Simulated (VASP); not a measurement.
# VCl2O (Immm) in VASP: electric field gradients with PBEsol+U

Aim: the electric field gradients of VCl2O with PBEsol+U.

Program: VASP 6.6.1. These are calculated values, not measurements. Logs are shortened: lines on timing, memory, paths and dates and some standing lists are left out, and cuts for length are marked.

### Step 1. Starting point

It takes space group Immm (No. 71, orthorhombic). The conventional cell has a = 3.518 Å, b = 3.642 Å, c = 13.089 Å, α = 90.00°, β = 90.00°, γ = 90.00°. V (site symmetry mmm) is surrounded by 2 O at 1.82 Å. Around Cl (site symmetry mm2) lie 2 V at 2.39 Å. O (site symmetry mmm) is surrounded by 2 V at 1.82 Å.

The cell comes from a database or a generator and needn't be the stable form of this composition.

### Step 2. Electric field gradients, PBEsol+U, collinear spin, typed start

File INCAR:

```
PREC = Accurate
ENCUT = 520
EDIFF = 1E-8
ISMEAR = -1
SIGMA = 0.02
LREAL = False
LASPH = True
NELM = 150
ALGO = Normal
ISIF = 2
LWAVE = False
LCHARG = False
ISPIN = 2
MAGMOM = 0.9 0.9 0 0 0 0 0 0
LORBIT = 11
LMAXMIX = 4
LDAU = True
LDAUTYPE = 2
LDAUL = 2 -1 -1
LDAUU = 4 0 0
LDAUJ = 0 0 0
LDAUPRINT = 1
GGA = PS
LEFG = True
NBANDS = 47
KPAR = 4
```

File KPOINTS:

```
Automatic mesh
0
Gamma
  4 6 6
```

File POSCAR:

```
VCl2O
1.0
    7.0357760000      0.0000000000      0.0000000000
    0.0000000000     -3.6421600000      0.0000000000
   -1.7589440000      1.8210800000     -6.5445490000
V Cl O
2 4 2
Direct
    0.0000000000      0.5000000000      0.0000000000
    0.5000000000      0.5000000000      0.0000000000
    0.3120478511      0.6240957062      0.2481914124
    0.8120478511      0.6240957062      0.2481914124
    0.1879521489      0.3759042938      0.7518085876
    0.6879521489      0.3759042938      0.7518085876
    0.0000000000      0.0000000000      0.0000000000
    0.5000000000      0.0000000000      0.0000000000
```

Potentials or basis: VASP PAW PBE potentials, release 64 (V_sv, Cl, O).

The run is started by

```console
> cat potpaw_PBE.64/V_sv/POTCAR potpaw_PBE.64/Cl/POTCAR potpaw_PBE.64/O/POTCAR > POTCAR
> mpirun -np 4 vasp_std > vasp.out
```

OUTCAR:

```text
PREC = Accurate
   ENCUT = 520
   EDIFF = 1E-8
   ISMEAR = -1
   LREAL = False
   LASPH = True
   NELM = 150
   ISIF = 2
   ISPIN = 2
   LORBIT = 11
   GGA = PS

 ion  position               nearest neighbor table
   1  0.000  0.500  0.000-   7 1.82   7 1.82   3 2.39   6 2.39   5 2.39   4 2.39
   2  0.500  0.500  0.000-   8 1.82   8 1.82   4 2.39   5 2.39   3 2.39   6 2.39
   3  0.312  0.624  0.248-   1 2.39   2 2.39
   4  0.812  0.624  0.248-   2 2.39   1 2.39
   5  0.188  0.376  0.752-   2 2.39   1 2.39
   6  0.688  0.376  0.752-   1 2.39   2 2.39
   7  0.000  0.000  0.000-   1 1.82   1 1.82
   8  0.500  0.000  0.000-   2 1.82   2 1.82

  LATTYP: Found a base centered monoclinic cell.
 ALAT       =    13.5535981361
 B/A-ratio  =     0.2687227379
 C/A-ratio  =     0.5191076148
 COS(beta)  =    -0.2595538074

  Lattice vectors:

 A1 = (  -1.7589440000,  -1.8210800000,  -6.5445490000)
 A2 = (  -1.7589440000,   1.8210800000,  -6.5445490000)
 A3 = (   7.0357760000,   0.0000000000,   0.0000000000)

Analysis of symmetry for initial positions (statically):
=====================================================================
 Subroutine PRICEL returns following result:

  LATTYP: Found a body centered orthorhombic cell.
 ALAT       =     3.5178880000
 B/A-ratio  =     1.0353257409
 C/A-ratio  =     3.7207261857
[... 12 lines left out ...]
 Subroutine GETGRP returns: Found  4 space group operations
 (whereof  4 operations were pure point group operations)
 out of a pool of  4 trial point group operations.

The static configuration has the point symmetry C_2h.

Analysis of symmetry for dynamics (positions and initial velocities):
=====================================================================
 Subroutine PRICEL returns following result:

  LATTYP: Found a body centered orthorhombic cell.
 ALAT       =     3.5178880000
 B/A-ratio  =     1.0353257409
 C/A-ratio  =     3.7207261857
[... 12 lines left out ...]
 Subroutine GETGRP returns: Found  4 space group operations
 (whereof  4 operations were pure point group operations)
 out of a pool of  4 trial point group operations.

The dynamic configuration has the point symmetry C_2h.

Analysis of structural, dynamic, and magnetic symmetry:
=====================================================================
 Subroutine PRICEL returns following result:

  LATTYP: Found a body centered orthorhombic cell.
 ALAT       =     3.5178880000
 B/A-ratio  =     1.0353257409
 C/A-ratio  =     3.7207261857
[... 12 lines left out ...]
 Subroutine GETGRP returns: Found  4 space group operations
 (whereof  4 operations were pure point group operations)
 out of a pool of  4 trial point group operations.

The overall configuration has the point symmetry C_2h.

 Subroutine INISYM returns: Found  4 space group operations
 (whereof  4 operations are pure point group operations),
 and found     2 'primitive' translations

----------------------------------------------------------------------------------------

                                     Primitive cell

  volume of cell :      83.8534

  direct lattice vectors                    reciprocal lattice vectors
     1.758944000 -1.821080000  6.544549000     0.000000000 -0.274562348  0.076399459
    -1.758944000  1.821080000  6.544549000    -0.284261466  0.000000000  0.076399459
    -1.758944000 -1.821080000 -6.544549000    -0.284261466 -0.274562348 -0.000000000

  length of vectors
     7.017217253  7.017217253  7.017217253     0.284993614  0.294349211  0.395207621

  position of ions in fractional coordinates (direct lattice)
     0.500000000  0.000000000  0.500000000
     0.375904294  0.375904298  0.000000004
     0.624095706  0.624095702  0.999999996
     0.000000000  0.000000000  0.000000000

  ion indices of the primitive-cell ions
   primitive index   ion index
                 1           1
                 2           4
                 3           5
                 4           7

[... 162 lines left out ...]
 -0.0000  0.0000  0.0989 -0.0000  0.1216
 -0.0000  0.0000 -0.0000  0.2094  0.0000
 -0.0000 -0.0000  0.1216  0.0000  0.2579

 occupancies and eigenvectors

  o =  0.0331  v =  0.0000  0.0000  0.0000  0.0000  0.0000 -0.0000  0.0000 -0.8795 -0.0000  0.4758      0.0000  0.0000  0.0000  0.0000  0.0000  0.0000  0.0000  0.0000  0.0000  0.0000
  o =  0.1411  v =  0.0000  0.0000  0.0000  0.0000  0.0000 -0.0000 -1.0000 -0.0000  0.0000  0.0000      0.0000  0.0000  0.0000  0.0000  0.0000  0.0000  0.0000  0.0000  0.0000  0.0000
  o =  0.1441  v =  0.0000  0.0000  0.0000  0.0000  0.0000  1.0000 -0.0000 -0.0000  0.0000  0.0000      0.0000  0.0000  0.0000  0.0000  0.0000  0.0000  0.0000  0.0000  0.0000  0.0000
  o =  0.2061  v = -0.0000 -1.0000 -0.0000 -0.0000 -0.0000  0.0000  0.0000  0.0000  0.0000  0.0000      0.0000  0.0000  0.0000  0.0000  0.0000  0.0000  0.0000  0.0000  0.0000  0.0000
  o =  0.2094  v =  0.0000  0.0000  0.0000  0.0000  0.0000 -0.0000  0.0000 -0.0000  1.0000  0.0000      0.0000  0.0000  0.0000  0.0000  0.0000  0.0000  0.0000  0.0000  0.0000  0.0000
  o =  0.2121  v =  1.0000 -0.0000 -0.0000  0.0000 -0.0000  0.0000  0.0000  0.0000  0.0000  0.0000      0.0000  0.0000  0.0000  0.0000  0.0000  0.0000  0.0000  0.0000  0.0000  0.0000
  o =  0.2520  v = -0.0000 -0.0000  0.0000  1.0000 -0.0000  0.0000  0.0000  0.0000  0.0000  0.0000      0.0000  0.0000  0.0000  0.0000  0.0000  0.0000  0.0000  0.0000  0.0000  0.0000
  o =  0.3237  v =  0.0000  0.0000  0.0000  0.0000  0.0000  0.0000  0.0000 -0.4758 -0.0000 -0.8795      0.0000  0.0000  0.0000  0.0000  0.0000  0.0000  0.0000  0.0000  0.0000  0.0000
  o =  0.3755  v =  0.0000 -0.0000  0.4780  0.0000  0.8783  0.0000  0.0000  0.0000  0.0000  0.0000      0.0000  0.0000  0.0000  0.0000  0.0000  0.0000  0.0000  0.0000  0.0000  0.0000
  o =  0.9134  v = -0.0000 -0.0000 -0.8783  0.0000  0.4780  0.0000  0.0000  0.0000  0.0000  0.0000      0.0000  0.0000  0.0000  0.0000  0.0000  0.0000  0.0000  0.0000  0.0000  0.0000

 number of electron      65.9999986 magnetization       1.9999995

 Free energy of the ion-electron system (eV)
  ---------------------------------------------------
  ext. energy  EPLUGINS =         0.00000000
  ---------------------------------------------------
  free energy    TOTEN  =       -44.13413196 eV

  energy without entropy =      -44.13413196  energy(sigma->0) =      -44.13413196

 E-fermi :   0.9760     XC(G=0):  -8.8058

 val. band max:        0.4594486496   @ k =   0.2500   0.1667   0.1667
 cond. band min:       1.6314426194   @ k =   0.0000   0.0000   0.0000
 fundamental gap:      1.1719939698
 Fermi energy:         0.9760139597

 spin component 1

 k-point     1 :       0.0000    0.0000    0.0000
  band No.  band energies     occupation
      1     -64.5228      1.00000
      2     -64.5211      1.00000
      3     -38.5969      1.00000
      4     -38.5949      1.00000
      5     -38.3463      1.00000
      6     -38.3281      1.00000
[... 2297 lines left out ...]
     44       9.6510      0.00000
     45       9.9395      0.00000

 [... further k-points ...]

 [bands above 45 left out]

------------------------ aborting loop because EDIFF is reached ----------------------------------------

  FORCE on cell =-STRESS in cart. coord.  units (eV):
  Direction    XX          YY          ZZ          XY          YZ          ZX
  --------------------------------------------------------------------------------------
  -------------------------------------------------------------------------------------
  Total       -0.9194653     -3.2899996      0.5632872      0.0000000      0.0000000      0.0000877
  in kB       -8.7840575    -31.4308178      5.3813314      0.0000000      0.0000000      0.0008381
  external PRESSURE =     -11.6111813 kB  Pullay stress =       0.0000000 kB

 VOLUME and BASIS-vectors are now :
 -----------------------------------------------------------------------------
  energy-cutoff  :      520.00
  volume of cell :      167.71
      direct lattice vectors                 reciprocal lattice vectors
     7.035776000  0.000000000  0.000000000     0.142130733  0.000000000 -0.038199729
     0.000000000 -3.642160000  0.000000000     0.000000000 -0.274562348 -0.076399459
    -1.758944000  1.821080000 -6.544549000     0.000000000  0.000000000 -0.152798917

 POSITION                                       TOTAL-FORCE (eV/Angst)
 -----------------------------------------------------------------------------------
      0.00000     -1.82108      0.00000        -0.000000      0.000000     -0.000000
      3.51789     -1.82108      0.00000         0.000000     -0.000000     -0.000000
      1.75894     -1.82108     -1.62430         0.000080      0.000000     -0.118597
      5.27683     -1.82108     -1.62430         0.000080      0.000000     -0.118597
      0.00000      0.00000     -4.92025        -0.000080     -0.000000      0.118597
      3.51789      0.00000     -4.92025        -0.000080     -0.000000      0.118597
      0.00000      0.00000      0.00000        -0.000000      0.000000     -0.000000
      3.51789      0.00000      0.00000         0.000000     -0.000000     -0.000000
 -----------------------------------------------------------------------------------
    total drift:                                0.000000     -0.000000     -0.000000

  FREE ENERGIE OF THE ION-ELECTRON SYSTEM (eV)
  ---------------------------------------------------
  free  energy   TOTEN  =       -44.1341319608 eV

  energy  without entropy=      -44.1341319608  energy(sigma->0) =      -44.13413196

 Electric field gradients (V/A^2)
---------------------------------------------------------------------
 ion       V_xx      V_yy      V_zz      V_xy      V_xz      V_yz
---------------------------------------------------------------------
   1      32.967   -74.446    41.479    -0.000    -0.003     0.003
   2      32.967   -74.446    41.479    -0.000    -0.003     0.003
   3      85.104  -117.834    32.730     0.000    -0.000     0.001
   4      85.104  -117.834    32.730     0.000    -0.000     0.001
   5      85.104  -117.834    32.730     0.000    -0.000     0.001
   6      85.104  -117.834    32.730     0.000    -0.000     0.001
   7      -3.623     6.310    -2.686    -0.000    -0.001     0.001
   8      -3.623     6.310    -2.686    -0.000    -0.001     0.001
---------------------------------------------------------------------

 Electric field gradients after diagonalization (V/A^2)
 (convention: |V_zz| > |V_xx| > |V_yy|)
----------------------------------------------------------------------
 ion       V_xx      V_yy      V_zz     asymmetry (V_yy - V_xx)/ V_zz
----------------------------------------------------------------------
   1      41.479    32.967   -74.446       0.114
   2      41.479    32.967   -74.446       0.114
   3      85.104    32.730  -117.834       0.444
   4      85.104    32.730  -117.834       0.444
   5      85.104    32.730  -117.834       0.444
   6      85.104    32.730  -117.834       0.444
   7      -3.623    -2.686     6.310       0.149
   8      -3.623    -2.686     6.310       0.149
----------------------------------------------------------------------

           NMR quadrupolar parameters

 Cq : quadrupolar parameter    Cq=e*Q*V_zz/h
 eta: asymmetry parameters     (V_yy - V_xx)/ V_zz
 Q  : nuclear electric quadrupole moment in mb (millibarn)
----------------------------------------------------------------------
 ion       Cq(MHz)       eta       Q (mb)
----------------------------------------------------------------------
   1      -0.180       0.114       1.000
   2      -0.180       0.114       1.000
   3      -0.285       0.444       1.000
   4      -0.285       0.444       1.000
   5      -0.285       0.444       1.000
   6      -0.285       0.444       1.000
   7       0.015       0.149       1.000
   8       0.015       0.149       1.000
----------------------------------------------------------------------

 total charge

# of ion       s       p       d       tot
------------------------------------------
    1        2.269   6.303   2.781  11.353
    2        2.269   6.303   2.781  11.353
    3        1.593   3.499   0.000   5.093
    4        1.593   3.499   0.000   5.093
    5        1.593   3.499   0.000   5.093
    6        1.593   3.499   0.000   5.093
    7        1.578   3.431   0.000   5.009
    8        1.578   3.431   0.000   5.009
--------------------------------------------------
tot         14.068  33.465   5.561  53.094

 magnetization (x)

# of ion       s       p       d       tot
------------------------------------------
    1        0.014   0.011   1.104   1.129
    2        0.014   0.011   1.104   1.129
    3       -0.001  -0.029   0.000  -0.030
    4       -0.001  -0.029   0.000  -0.030
    5       -0.001  -0.029   0.000  -0.030
    6       -0.001  -0.029   0.000  -0.030
    7       -0.003  -0.117   0.000  -0.120
    8       -0.003  -0.117   0.000  -0.120
--------------------------------------------------
tot          0.018  -0.326   2.209   1.901
```

It took 3.6 min on 4 MPI ranks of AMD EPYC 9R14 (Zen 4), shared host; peak memory 0.66 GiB.

What came out:

```yaml
Free_energy: -44.1341 eV
Pressure: -1.2 GPa
Largest_force: 0.119 eV/Å
Band_gap_on_the_k_mesh: 1.17 eV
Net_moment: 2.00 μB per cell
Site_moments: V +1.13; Cl -0.03; O -0.12 μB
Valence_electrons_inside_the_program's_atomic_spheres: V 11.35; Cl 5.09; O 5.01
```

Forces on the atoms (eV/Å):
```
V    0.000  0.000  0.000
V    0.000  0.000  0.000
Cl   0.000  0.000 -0.119
Cl   0.000  0.000 -0.119
Cl   0.000  0.000  0.119
Cl   0.000  0.000  0.119
O    0.000  0.000  0.000
O    0.000  0.000  0.000
```

Levels at points of the mesh, in eV from the valence-band top:
Spin up:
```
           k point  band 31  band 32  band 33  band 34  band 35  band 36  band 37  band 38
(0.00, 0.00, 0.00)    -0.37    -0.22    -0.13    -0.09     1.17     1.31     1.92     1.98
(0.50, 0.00, 0.00)    -0.34    -0.34    -0.22    -0.22     1.65     1.65     1.66     1.66
(0.00, 0.50, 0.00)    -1.07    -0.99    -0.35    -0.31     3.57     3.59     3.63     3.66
(0.50, 0.50, 0.00)    -0.78    -0.78    -0.57    -0.57     3.29     3.29     3.62     3.62
(0.00, 0.00, 0.50)    -0.37    -0.22    -0.17    -0.16     1.17     1.31     1.92     2.01
(0.50, 0.00, 0.50)    -0.33    -0.33    -0.06    -0.06     1.64     1.64     1.67     1.67
```
Spin down:
| k point | band 29 | band 30 | band 31 | band 32 | band 33 | band 34 | band 35 | band 36 |
| --- | --- | --- | --- | --- | --- | --- | --- | --- |
| (0.00, 0.00, 0.00) | -0.48 | -0.27 | -0.26 | -0.15 | 2.17 | 2.35 | 2.74 | 2.85 |
| (0.50, 0.00, 0.00) | -0.53 | -0.53 | -0.44 | -0.44 | 2.55 | 2.55 | 2.56 | 2.56 |
| (0.00, 0.50, 0.00) | -1.14 | -0.99 | -0.39 | -0.35 | 3.22 | 4.09 | 4.13 | 4.26 |
| (0.50, 0.50, 0.00) | -0.88 | -0.88 | -0.79 | -0.79 | 3.89 | 3.89 | 3.92 | 3.92 |
| (0.00, 0.00, 0.50) | -0.55 | -0.32 | -0.26 | -0.23 | 2.17 | 2.35 | 2.74 | 2.88 |
| (0.50, 0.00, 0.50) | -0.54 | -0.54 | -0.45 | -0.45 | 2.53 | 2.53 | 2.56 | 2.56 |

Electric field gradients, principal values (V/Å²):
```tsv
atom	Vxx	Vyy	Vzz
1 V	32.967	41.479	-74.446
2 V	32.967	41.479	-74.446
3 Cl	32.730	85.104	-117.834
4 Cl	32.730	85.104	-117.834
5 Cl	32.730	85.104	-117.834
6 Cl	32.730	85.104	-117.834
7 O	-2.686	-3.623	6.310
8 O	-2.686	-3.623	6.310
```

Eigenvalues of the final occupation matrices:
```csv
site,spin,trace,eigenvalues
site 1 d,1,1.96,0.21 0.21 0.25 0.38 0.91
site 1 d,2,0.85,0.03 0.14 0.14 0.21 0.32
site 2 d,1,1.96,0.21 0.21 0.25 0.38 0.91
site 2 d,2,0.85,0.03 0.14 0.14 0.21 0.32
```

Caveat: the PAW data sets were made with another functional, which shifts forces and pressure a little; this functional lacks dispersion, which binds the layers, so the pressure and a relaxed spacing across them are unreliable. A k mesh can miss the band edges.
